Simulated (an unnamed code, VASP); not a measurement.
# CsCaF3 (CsCaF3 (Pm-3m)) in two plane-wave programs

Wanted: the spread between two codes on one cell, functional and k mesh.

Program: the unnamed code. Level of theory: plane waves, with VASP 6.6.1 beside it; single point at PBEsol. Results are calculated unless marked as measured.

**1. The starting structure**

The cell holds 60 atoms: 12 Cs, 12 Ca and 36 F. Cell: a = 10.031 Å, b = 12.689 Å, c = 8.972 Å, α = 90.0°, β = 90.0°, γ = 108.4°. It derives from CsCaF3 (CsCaF3 (Pm-3m)).

**2. VASP: single point, PBEsol**

A single point gives forces, pressure and levels at one fixed geometry, so differences don't come from the geometry; what else differs is listed under the comparison.

Lines of VASP's logs that name or quote its potential files are left out.

File INCAR:

```
SYSTEM = CsCaF3
PREC = Normal
ENCUT = 400
EDIFF = 1E-05
NELM = 120
ISMEAR = 0
SIGMA = 0.05
LREAL = Auto
ALGO = Fast
GGA = PS
LORBIT = 11
LWAVE = .FALSE.
LCHARG = .FALSE.
NCORE = 4
```

File POSCAR:

```
CsCaF3
1.0
    8.9723027924      4.4861513962      0.0000000000
   -8.9723027924      8.9723027924      0.0000000000
    0.0000000000      0.0000000000      8.9723027924
Cs Ca F
12 12 36
Direct
    0.0000000000      0.5000000000      0.0000000000
    0.0000000000      0.5000000000      0.5000000000
    0.3333333333      0.8333333333      0.0000000000
    0.3333333333      0.8333333333      0.5000000000
    0.0000000000      0.0000000000      0.0000000000
    0.0000000000      0.0000000000      0.5000000000
    0.3333333333      0.3333333333      0.0000000000
    0.3333333333      0.3333333333      0.5000000000
    0.6666666667      0.6666666667      0.0000000000
    0.6666666667      0.6666666667      0.5000000000
    0.6666666667      0.1666666667      0.0000000000
    0.6666666667      0.1666666667      0.5000000000
    0.3333333333      0.5833333333      0.2500000000
    0.3333333333      0.5833333333      0.7500000000
    0.6666666667      0.9166666667      0.2500000000
    0.6666666667      0.9166666667      0.7500000000
    0.3333333333      0.0833333333      0.2500000000
    0.3333333333      0.0833333333      0.7500000000
    0.6666666667      0.4166666667      0.2500000000
    0.6666666667      0.4166666667      0.7500000000
    0.0000000000      0.7500000000      0.2500000000
    0.0000000000      0.7500000000      0.7500000000
    0.0000000000      0.2500000000      0.2500000000
    0.0000000000      0.2500000000      0.7500000000
    0.1666666667      0.6666666667      0.2500000000
    0.1666666667      0.6666666667      0.7500000000
    0.5000000000      0.0000000000      0.2500000000
    0.5000000000      0.0000000000      0.7500000000
    0.1666666667      0.1666666667      0.2500000000
    0.1666666667      0.1666666667      0.7500000000
    0.5000000000      0.5000000000      0.2500000000
    0.5000000000      0.5000000000      0.7500000000
    0.8333333333      0.8333333333      0.2500000000
    0.8333333333      0.8333333333      0.7500000000
    0.8333333333      0.3333333333      0.2500000000
    0.8333333333      0.3333333333      0.7500000000
    0.1666666667      0.4166666667      0.2500000000
    0.1666666667      0.4166666667      0.7500000000
    0.5000000000      0.7500000000      0.2500000000
    0.5000000000      0.7500000000      0.7500000000
    0.1666666667      0.9166666667      0.2500000000
    0.1666666667      0.9166666667      0.7500000000
    0.5000000000      0.2500000000      0.2500000000
    0.5000000000      0.2500000000      0.7500000000
    0.8333333333      0.5833333333      0.2500000000
    0.8333333333      0.5833333333      0.7500000000
    0.8333333333      0.0833333333      0.2500000000
    0.8333333333      0.0833333333      0.7500000000
    0.3333333333      0.5833333333      0.0000000000
    0.3333333333      0.5833333333      0.5000000000
    0.6666666667      0.9166666667      0.0000000000
    0.6666666667      0.9166666667      0.5000000000
    0.3333333333      0.0833333333      0.0000000000
    0.3333333333      0.0833333333      0.5000000000
    0.6666666667      0.4166666667      0.0000000000
    0.6666666667      0.4166666667      0.5000000000
    0.0000000000      0.7500000000      0.0000000000
    0.0000000000      0.7500000000      0.5000000000
    0.0000000000      0.2500000000      0.0000000000
    0.0000000000      0.2500000000      0.5000000000
```

File KPOINTS:

```
Automatic mesh
0
Gamma
1 1 2
0 0 0
```

The projector-augmented-wave data sets are Cs_sv, Ca_pv and F (PBE family, release 64).

Run with:

```bash
$ mpirun -np 4 vasp_std
```

Numbers of over 12 decimals in the logs are rounded to 6 here.

The program printed:

```text
[banner, memory and clock lines left out]
running    4 mpi-ranks, on    1 nodes
[...]
|                                                                             |
|               ----> ADVICE to this user running VASP <----                  |
|                                                                             |
|     You enforced a specific xc type in the INCAR file but a different       |
|     [... a line on the potential file left out ...]
|     I HOPE YOU KNOW WHAT YOU ARE DOING!                                     |
|                                                                             |

 LDA part: xc-table for (Slater+PW92), standard interpolation
 POSCAR, INCAR and KPOINTS ok, starting setup
[...]
entering main loop
       N       E                     dE             d eps       ncg     rms          rms(c)
DAV:   1     0.912572308956E+04    0.91257E+04   -0.12242E+05  1172   0.192E+03
DAV:   2     0.298585626004E+04   -0.61399E+04   -0.57260E+04  1100   0.615E+02
DAV:   3     0.498861898323E+03   -0.24870E+04   -0.23183E+04  1221   0.316E+02
DAV:   4    -0.293695765158E+03   -0.79256E+03   -0.77327E+03  1580   0.170E+02
[...]
RMM:  17    -0.317187592683E+03    0.17490E-03   -0.96575E-04  1863   0.599E-02    0.129E-01
RMM:  18    -0.317187439405E+03    0.15328E-03   -0.37958E-04  1774   0.356E-02    0.951E-02
RMM:  19    -0.317187298110E+03    0.14129E-03   -0.58554E-04  1846   0.482E-02    0.289E-02
WARNING in EDDRMM: call to ZHEGV failed, returncode =   6  3    166
RMM:  20    -0.317187293568E+03    0.45425E-05   -0.17717E-04  1739   0.282E-02    0.404E-03
WARNING in EDDRMM: call to ZHEGV failed, returncode =   6  3    184
WARNING in EDDRMM: call to ZHEGV failed, returncode =   6  3    223
RMM:  21    -0.317187296169E+03   -0.26017E-05   -0.38156E-05  1374   0.145E-02
   1 F= -.31718730E+03 E0= -.31718730E+03  d E =-.645782E-19
```

OUTCAR, selected parts (step 2):

```text
  Total      -38.9532377    -39.2284949    -39.9598834     -0.0625609      0.0000000      0.0000000
  in kB      -57.6037981    -58.0108468    -59.0924193     -0.0925146      0.0000000      0.0000000
  external PRESSURE =     -58.2356881 kB  Pullay stress =       0.0000000 kB

 POSITION                                       TOTAL-FORCE (eV/Angst)
 -----------------------------------------------------------------------------------
     -4.48615      4.48615      0.00000         0.000000     -0.000000     -0.000000
     -4.48615      4.48615      4.48615        -0.000000     -0.000000      0.000000
     -4.48615      8.97230      0.00000        -0.000000      0.000000     -0.000000
     -4.48615      8.97230      4.48615        -0.000000      0.000000     -0.000000
      0.00000      0.00000      0.00000         0.000000     -0.000000      0.000000
      0.00000      0.00000      4.48615         0.000000     -0.000000      0.000000
      0.00000      4.48615      0.00000         0.000000      0.000000     -0.000000
      0.00000      4.48615      4.48615         0.000000      0.000000     -0.000000
      0.00000      8.97230      0.00000         0.000000      0.000000     -0.000000
      0.00000      8.97230      4.48615         0.000000      0.000000     -0.000000
      4.48615      4.48615      0.00000        -0.000000     -0.000000     -0.000000
      4.48615      4.48615      4.48615         0.000000      0.000000     -0.000000
     -2.24308      6.72923      2.24308         0.000000      0.000000     -0.000000
     -2.24308      6.72923      6.72923         0.000000     -0.000000     -0.000000
[...]
-----------------------------------------------------------------------------------
    total drift:                                0.000000      0.000000     -0.000000

  FREE ENERGIE OF THE ION-ELECTRON SYSTEM (eV)
  ---------------------------------------------------
  free  energy   TOTEN  =      -317.1872961693 eV

  energy  without entropy=     -317.1872961693  energy(sigma->0) =     -317.18729617

[... 3 further parts left out ...]
[key lines of the parts left out:]
E-fermi :  -1.3274
```

The run ends at a pressure of -5.82 GPa.

[end of part 1 of 2]

[Lines on the potential files, build, host, timing and source positions are cut from VASP's logs without a mark.]

[Logs are printed without paths, hosts, clocks, repeated set-up lines and the standing remarks that a program may print on its own settings, such as how far it seeks lower states.]

[Hosts, paths, dates, database ids (printed as entryN), source tags and the programs' standing remarks are cut or masked in the printed files.]
